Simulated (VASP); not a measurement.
# CrAgSe2: what moves the LDA gap besides the functional, part 2 of 3

Aim: test what besides the functional moves the gap of CrAgSe2. The starting structure is a measured crystal structure from the Crystallography Open Database. The atoms were first relaxed with LDA+U (Ag d 5 eV, Cr d 3.7 eV) in that cell, in a run that isn't shown, and the relaxed structure is the one below.

VASP 6.6.1.

Results so far: reference 0.238 eV.

### 3. Bands with cell and atoms relaxed by LDA

Level of this step: LDA, spin-polarised from an antiferromagnetic start; plane waves and PAW (Ag, Se, Cr_pv) (VASP).

Against step 2 the input has another starting structure. The cell comes from a relaxation at this level, not shown (152.97 Å³).

Contents of INCAR:

```
SYSTEM = CrAgSe2
PREC = Accurate
ENCUT = 350
EDIFF = 1E-06
NELM = 100
ISMEAR = 0
SIGMA = 0.03
LREAL = .FALSE.
ALGO = Normal
GGA = CA
NBANDS = 59
ISPIN = 2
MAGMOM = 0 0 0 0 0 0 3 -3
LASPH = .TRUE.
LMAXMIX = 4
LORBIT = 11
LWAVE = .FALSE.
LCHARG = .FALSE.
KPAR = 8
```

Contents of POSCAR:

```
CrAgSe2
1.0
    1.8091420843      1.0040959173      6.9408974387
   -1.8091420843      1.0040959173      6.9408974387
    0.0000000000     -4.0814296436     13.8921260022
Ag Se Cr
2 4 2
Direct
    0.8472104648      0.8472104648      0.4264583372
    0.8472104648      0.8472104648      0.9264583372
    0.2693869294      0.2693869294      0.1284352187
    0.2693869294      0.2693869294      0.6284352187
    0.7272906212      0.7272906212      0.3684567003
    0.7272906212      0.7272906212      0.8684567003
    0.0003119846      0.0003119846      0.9987497438
    0.0003119846      0.0003119846      0.4987497438
```

Contents of KPOINTS:

```
Automatic mesh
0
Gamma
8 8 4
0 0 0
```

Contents of KPOINTS_OPT:

```
Line mode
8
Line-mode
Reciprocal
  0.00000000   0.00000000   0.00000000 GAMMA
  0.50000000   0.50000000   0.00000000 Y

  0.50000000   0.50000000   0.00000000 Y
 -0.61419659  -0.61419659  -2.53007043 F

 -0.61419659  -0.61419659  -2.53007043 F
  0.50000000   0.50000000   0.50000000 L

  0.50000000   0.50000000   0.50000000 L
  0.73855638   0.26144362   0.50000000 I

  0.26144362  -0.26144362   0.50000000 I1
  0.00000000   0.00000000   0.50000000 Z

  0.00000000   0.00000000   0.50000000 Z
  1.61419659   1.61419659   3.53007043 F1

  0.50000000   0.50000000   0.00000000 Y
  0.65402599   0.34597401   0.00000000 X1

  0.34597401  -0.34597401   0.00000000 X
  0.00000000   0.00000000   0.00000000 GAMMA

  0.00000000   0.00000000   0.00000000 GAMMA
  0.50000000   0.00000000   0.00000000 N

  0.50000000   0.00000000   0.50000000 M
  0.00000000   0.00000000   0.00000000 GAMMA
```

PAW data sets: Ag, Se and Cr_pv (LDA family, release 64).

Started as:

```sh
$ mpirun -np 8 vasp_std
```

The program printed:

```text
[banner, memory and clock lines left out]
running    8 mpi-ranks, on    1 nodes
[...]
[... a notice as in an earlier step ...]

 LDA part: xc-table for (Slater(with rela. corr.)+CA(PZ))
 , standard interpolation
 POSCAR, INCAR and KPOINTS ok, starting setup
[...]
entering main loop
       N       E                     dE             d eps       ncg     rms          rms(c)
DAV:   1     0.491192081147E+03    0.49119E+03   -0.26990E+04 19792   0.851E+02
DAV:   2    -0.181791451929E+02   -0.50937E+03   -0.47986E+03 19944   0.265E+02
DAV:   3    -0.500992812783E+02   -0.31920E+02   -0.31325E+02 21557   0.731E+01
DAV:   4    -0.506112161836E+02   -0.51193E+00   -0.50784E+00 22432   0.909E+00
[...]
DAV:  13    -0.470980784400E+02   -0.32590E-04   -0.14309E-04 20978   0.480E-02    0.481E-02
DAV:  14    -0.470980828429E+02   -0.44029E-05   -0.15780E-05 21526   0.251E-02    0.238E-02
DAV:  15    -0.470980832241E+02   -0.38115E-06   -0.36931E-06 18138   0.101E-02
   1 F= -.47098083E+02 E0= -.47098083E+02  d E =-.795227E-06  mag=    -0.0000
 Start KPOINTS_OPT (optional k-point list driver)
k-point batch [1-78\80]
       N       E                     dE             ncg
DAV:   1     0.131021659083E+05   -0.57699E+05    19880
DAV:   2    -0.262561101840E+05   -0.39358E+05    20015
DAV:   3    -0.286679039487E+05   -0.24118E+04    22139
DAV:   4    -0.287057750075E+05   -0.37871E+02    22919
DAV:   5    -0.287064771252E+05   -0.70212E+00    22480
DAV:   6    -0.287064868962E+05   -0.97711E-02    20586
DAV:   7    -0.287064870826E+05   -0.18635E-03    21510
DAV:   8    -0.287064870886E+05   -0.60579E-05    16611
DAV:   9    -0.287064870891E+05   -0.50423E-06    15823
k-point batch [79-80\80]
       N       E                     dE             ncg
DAV:   1     0.707652241531E+05    0.15865E+03      504
DAV:   2     0.697461550601E+05   -0.10191E+04      516
DAV:   3     0.696838971885E+05   -0.62258E+02      552
DAV:   4     0.696829085340E+05   -0.98865E+00      576
DAV:   5     0.696828863867E+05   -0.22147E-01      589
DAV:   6     0.696828861115E+05   -0.27523E-03      536
DAV:   7     0.696828861069E+05   -0.46081E-05      536
DAV:   8     0.696828861068E+05   -0.14305E-06      423
```

Run time: 5 min. Hardware: 8 MPI ranks of Intel Xeon 6975P-C (Granite Rapids), shared host; peak memory 9.2 GiB.

Parts of OUTCAR (step 3):

```text
  Total       -0.2230422     -0.2450544     -0.2648150      0.0000000      0.0175593      0.0000000
  in kB       -2.3360515     -2.5665983     -2.7735622      0.0000000      0.1839085      0.0000000
  external PRESSURE =      -2.5587373 kB  Pullay stress =       0.0000000 kB

 POSITION                                       TOTAL-FORCE (eV/Angst)
 -----------------------------------------------------------------------------------
      0.00000     -0.03920     17.68521         0.000000     -0.000031      0.001719
      0.00000     -2.07991     24.63128         0.000000     -0.000031      0.001719
      0.00000      0.01678      5.52381         0.000000      0.000121     -0.003051
      0.00000     -2.02393     12.46988         0.000000      0.000121     -0.003051
      0.00000     -0.04329     15.21475         0.000000     -0.000657      0.001131
      0.00000     -2.08401     22.16081         0.000000     -0.000657      0.001131
      0.00000     -4.07570     13.87909         0.000000      0.000567      0.000200
      0.00000     -2.03499      6.93303         0.000000      0.000567      0.000200
 -----------------------------------------------------------------------------------
    total drift:                                0.000000     -0.001017     -0.001500

  FREE ENERGIE OF THE ION-ELECTRON SYSTEM (eV)
  ---------------------------------------------------
  free  energy   TOTEN  =       -47.0980832241 eV

  energy  without entropy=      -47.0980824288  energy(sigma->0) =      -47.09808283

 magnetization (x)
# of ion       s       p       d       tot
------------------------------------------
    1        0.000  -0.001  -0.004  -0.005
    2       -0.000   0.001   0.004   0.005
    3       -0.001  -0.010   0.003  -0.009
    4        0.001   0.010  -0.003   0.009
    5        0.001   0.020  -0.004   0.017
    6       -0.001  -0.020   0.004  -0.017
    7        0.018   0.018   2.588   2.625
    8       -0.018  -0.018  -2.588  -2.625
--------------------------------------------------
tot          0.000   0.000   0.000   0.000

[... 1 part as in an earlier step ...]

[... 2 further parts left out ...]
[key lines of the parts left out:]
E-fermi :   6.3370
```

With cell and atoms relaxed by LDA the gap is 0.073 eV, -0.165 eV from the reference.

### 4. Bands with no band path

Against step 2 the input has no band path (also changed: NBANDS).

INCAR: that of step 3 with these lines changed.

```diff
@@ -10,3 +10,3 @@
 GGA = CA
-NBANDS = 59
+NBANDS = 47
 ISPIN = 2
```

Contents of POSCAR:

```
CrAgSe2
1.0
    1.8404500000      1.0625843029      7.0700000000
   -1.8404500000      1.0625843029      7.0700000000
    0.0000000000     -4.2503372118     14.1400000000
Ag Se Cr
2 4 2
Direct
    0.8497184394      0.8497184394      0.4251139231
    0.8497184394      0.8497184394      0.9251139231
    0.2645485315      0.2645485315      0.1314033836
    0.2645485315      0.2645485315      0.6314033836
    0.7300168071      0.7300168071      0.3660724392
    0.7300168071      0.7300168071      0.8660724392
    0.9999162220      0.9999162220      0.9995102541
    0.9999162220      0.9999162220      0.4995102541
```

KPOINTS is that of step 3.

Started as:

```sh
$ mpirun -np 8 vasp_std
```

The program printed:

```text
[banner, memory and clock lines left out]
running    8 mpi-ranks, on    1 nodes
[...]
[... a notice as in an earlier step ...]

 LDA part: xc-table for (Slater(with rela. corr.)+CA(PZ))
 , standard interpolation
 [... a notice as in an earlier step ...]

 POSCAR, INCAR and KPOINTS ok, starting setup
[...]
entering main loop
       N       E                     dE             d eps       ncg     rms          rms(c)
DAV:   1     0.470485182110E+03    0.47049E+03   -0.28049E+04 16424   0.105E+03
DAV:   2    -0.150192506608E+02   -0.48550E+03   -0.46351E+03 15680   0.305E+02
DAV:   3    -0.496702836922E+02   -0.34651E+02   -0.33860E+02 17635   0.831E+01
DAV:   4    -0.505075945981E+02   -0.83731E+00   -0.83567E+00 16933   0.131E+01
[...]
DAV:  13    -0.468324184068E+02   -0.51967E-04   -0.35326E-04 16818   0.969E-02    0.494E-02
DAV:  14    -0.468324222693E+02   -0.38625E-05   -0.22909E-05 18414   0.243E-02    0.256E-02
DAV:  15    -0.468324228165E+02   -0.54726E-06   -0.59320E-06 16837   0.133E-02
   1 F= -.46832423E+02 E0= -.46832423E+02  d E =-.568480E-14  mag=    -0.0000
```

Elapsed: 2.7 min, on 8 MPI ranks; peak memory 5.9 GiB; 22 min of CPU time.

From OUTCAR (step 4):

```text
  Total       -5.3515146     -6.4759581     -7.8160056      0.0000000     -0.1742328      0.0000000
  in kB      -51.6772290    -62.5354863    -75.4757370      0.0000000     -1.6824899      0.0000000
  external PRESSURE =     -63.2294841 kB  Pullay stress =       0.0000000 kB

 POSITION                                       TOTAL-FORCE (eV/Angst)
 -----------------------------------------------------------------------------------
      0.00000     -0.00108     18.02613         0.000000     -0.004713     -0.002219
      0.00000     -2.12625     25.09613         0.000000     -0.004713     -0.002219
      0.00000      0.00370      5.59876         0.000000      0.011417      0.392695
      0.00000     -2.12147     12.66876         0.000000      0.011417      0.392695
      0.00000     -0.00452     15.49870         0.000000     -0.016522     -0.374137
      0.00000     -2.12969     22.56870         0.000000     -0.016522     -0.374137
      0.00000     -2.12327     28.27189         0.000000      0.009819     -0.016338
      0.00000      0.00190     21.20189         0.000000      0.009819     -0.016338
 -----------------------------------------------------------------------------------
    total drift:                               -0.000000      0.000131      0.001578

  FREE ENERGIE OF THE ION-ELECTRON SYSTEM (eV)
  ---------------------------------------------------
  free  energy   TOTEN  =       -46.8324228165 eV

  energy  without entropy=      -46.8324228165  energy(sigma->0) =      -46.83242282

 magnetization (x)
# of ion       s       p       d       tot
------------------------------------------
    1       -0.000  -0.002  -0.003  -0.006
    2        0.000   0.002   0.003   0.006
    3       -0.001  -0.016   0.002  -0.015
    4        0.001   0.016  -0.002   0.015
    5        0.001   0.028  -0.004   0.026
    6       -0.001  -0.028   0.004  -0.026
    7        0.020   0.018   2.741   2.779
    8       -0.020  -0.018  -2.741  -2.779
--------------------------------------------------
tot          0.000   0.000   0.000   0.000

[... 1 part as in an earlier step ...]

[... 2 further parts left out ...]
[key lines of the parts left out:]
E-fermi :   5.2863
```

With no band path the gap is 0.319 eV, +0.081 eV from the reference, read on the mesh alone.

### 5. Bands with a cutoff of 500 eV

Against step 2 the input has ENCUT = 500.

INCAR: that of step 4 with these lines changed.

```diff
@@ -2,3 +2,3 @@
 PREC = Accurate
-ENCUT = 350
+ENCUT = 500
 EDIFF = 1E-06
@@ -10,3 +10,3 @@
 GGA = CA
-NBANDS = 47
+NBANDS = 59
 ISPIN = 2
```

POSCAR is that of step 4.

KPOINTS is that of step 4.

Contents of KPOINTS_OPT:

```
Line mode
8
Line-mode
Reciprocal
  0.00000000   0.00000000   0.00000000 GAMMA
 -0.50000000  -0.50000000   0.00000000 Y

 -0.50000000  -0.50000000   0.00000000 Y
  0.54155949   0.54155949   2.37880476 F

  0.54155949   0.54155949   2.37880476 F
 -0.50000000  -0.50000000  -0.50000000 L

 -0.50000000  -0.50000000  -0.50000000 L
 -0.26129426  -0.73870574  -0.50000000 I

  0.26129426  -0.26129426  -0.50000000 I1
  0.00000000   0.00000000  -0.50000000 Z

  0.00000000   0.00000000  -0.50000000 Z
 -1.54155949  -1.54155949  -3.37880476 F1

 -0.50000000  -0.50000000   0.00000000 Y
 -0.34086284  -0.65913716   0.00000000 X1

  0.34086284  -0.34086284   0.00000000 X
  0.00000000   0.00000000   0.00000000 GAMMA

  0.00000000   0.00000000   0.00000000 GAMMA
  0.00000000  -0.50000000   0.00000000 N

  0.00000000  -0.50000000  -0.50000000 M
  0.00000000   0.00000000   0.00000000 GAMMA
```

Started as:

```sh
$ mpirun -np 8 vasp_std
```

The program printed:

```text
[... set-up lines as in an earlier step ...]
 entering main loop
       N       E                     dE             d eps       ncg     rms          rms(c)
DAV:   1     0.581763092265E+03    0.58176E+03   -0.32670E+04 19592   0.110E+03
DAV:   2    -0.963785906615E+01   -0.59140E+03   -0.55582E+03 19655   0.302E+02
DAV:   3    -0.497395814693E+02   -0.40102E+02   -0.39192E+02 21446   0.847E+01
DAV:   4    -0.505190287974E+02   -0.77945E+00   -0.77364E+00 21861   0.114E+01
[...]
DAV:  14    -0.468267412441E+02   -0.62688E-05   -0.14757E-05 21706   0.203E-02    0.245E-02
DAV:  15    -0.468267425139E+02   -0.12698E-05   -0.20906E-06 16469   0.770E-03    0.787E-03
DAV:  16    -0.468267422475E+02    0.26640E-06   -0.10917E-06 10814   0.714E-03
   1 F= -.46826742E+02 E0= -.46826742E+02  d E =-.250965E-15  mag=    -0.0000
 Start KPOINTS_OPT (optional k-point list driver)
k-point batch [1-78\80]
       N       E                     dE             ncg
DAV:   1     0.161474861818E+05   -0.65286E+05    19664
DAV:   2    -0.295950088642E+05   -0.45742E+05    19724
DAV:   3    -0.325969279211E+05   -0.30019E+04    21913
DAV:   4    -0.326544844054E+05   -0.57556E+02    22575
DAV:   5    -0.326556534117E+05   -0.11690E+01    24677
DAV:   6    -0.326556699671E+05   -0.16555E-01    20369
DAV:   7    -0.326556702599E+05   -0.29276E-03    21391
DAV:   8    -0.326556702690E+05   -0.91415E-05    16961
DAV:   9    -0.326556702696E+05   -0.52309E-06    15902
k-point batch [79-80\80]
       N       E                     dE             ncg
DAV:   1     0.804088178510E+05    0.18733E+03      496
DAV:   2     0.792150240036E+05   -0.11938E+04      510
DAV:   3     0.791318900822E+05   -0.83134E+02      560
DAV:   4     0.791301500636E+05   -0.17400E+01      536
DAV:   5     0.791301184914E+05   -0.31572E-01      637
DAV:   6     0.791301181939E+05   -0.29749E-03      520
DAV:   7     0.791301181867E+05   -0.71937E-05      557
DAV:   8     0.791301181865E+05   -0.20207E-06      418
```

Wall time 9.7 min (8 MPI ranks); peak memory 15 GiB; 77 min of CPU time.

Parts of OUTCAR (step 5):

```text
  Total       -5.0069297     -6.1281117     -7.4471859      0.0000000     -0.1738708      0.0000000
  in kB      -48.3497234    -59.1764865    -71.9142078      0.0000000     -1.6789942      0.0000000
  external PRESSURE =     -59.8134726 kB  Pullay stress =       0.0000000 kB

 POSITION                                       TOTAL-FORCE (eV/Angst)
 -----------------------------------------------------------------------------------
      0.00000     -0.00108     18.02613         0.000000     -0.004691     -0.002120
      0.00000     -2.12625     25.09613         0.000000     -0.004691     -0.002120
      0.00000      0.00370      5.59876         0.000000      0.011364      0.394980
      0.00000     -2.12147     12.66876         0.000000      0.011364      0.394980
      0.00000     -0.00452     15.49870         0.000000     -0.016440     -0.376817
      0.00000     -2.12969     22.56870         0.000000     -0.016440     -0.376817
      0.00000     -2.12327     28.27189         0.000000      0.009766     -0.016042
      0.00000      0.00190     21.20189         0.000000      0.009766     -0.016042
 -----------------------------------------------------------------------------------
    total drift:                                0.000000      0.000015      0.001425

  FREE ENERGIE OF THE ION-ELECTRON SYSTEM (eV)
  ---------------------------------------------------
  free  energy   TOTEN  =       -46.8267422475 eV

  energy  without entropy=      -46.8267422475  energy(sigma->0) =      -46.82674225

 magnetization (x)
# of ion       s       p       d       tot
------------------------------------------
    1       -0.000  -0.002  -0.003  -0.006
    2        0.000   0.002   0.003   0.006
    3       -0.001  -0.016   0.002  -0.015
    4        0.001   0.016  -0.002   0.015
    5        0.001   0.028  -0.004   0.026
    6       -0.001  -0.028   0.004  -0.026
    7        0.020   0.017   2.743   2.781
    8       -0.020  -0.017  -2.743  -2.781
--------------------------------------------------
tot          0.000   0.000  -0.000  -0.000

[... 1 part as in an earlier step ...]

[... 2 further parts left out ...]
[key lines of the parts left out:]
E-fermi :   5.2962
```

With a cutoff of 500 eV the gap is 0.237 eV, -0.001 eV from the reference.

[end of part 2 of 3]

[Lines on the potential files, build, host, timing and source positions are cut from VASP's logs without a mark.]

[Logs are printed without paths, hosts, clocks, repeated set-up lines and the standing remarks that a program may print on its own settings, such as how far it seeks lower states.]

[Hosts, paths, dates, database ids (printed as entryN), source tags and the programs' standing remarks are cut or masked in the printed files.]
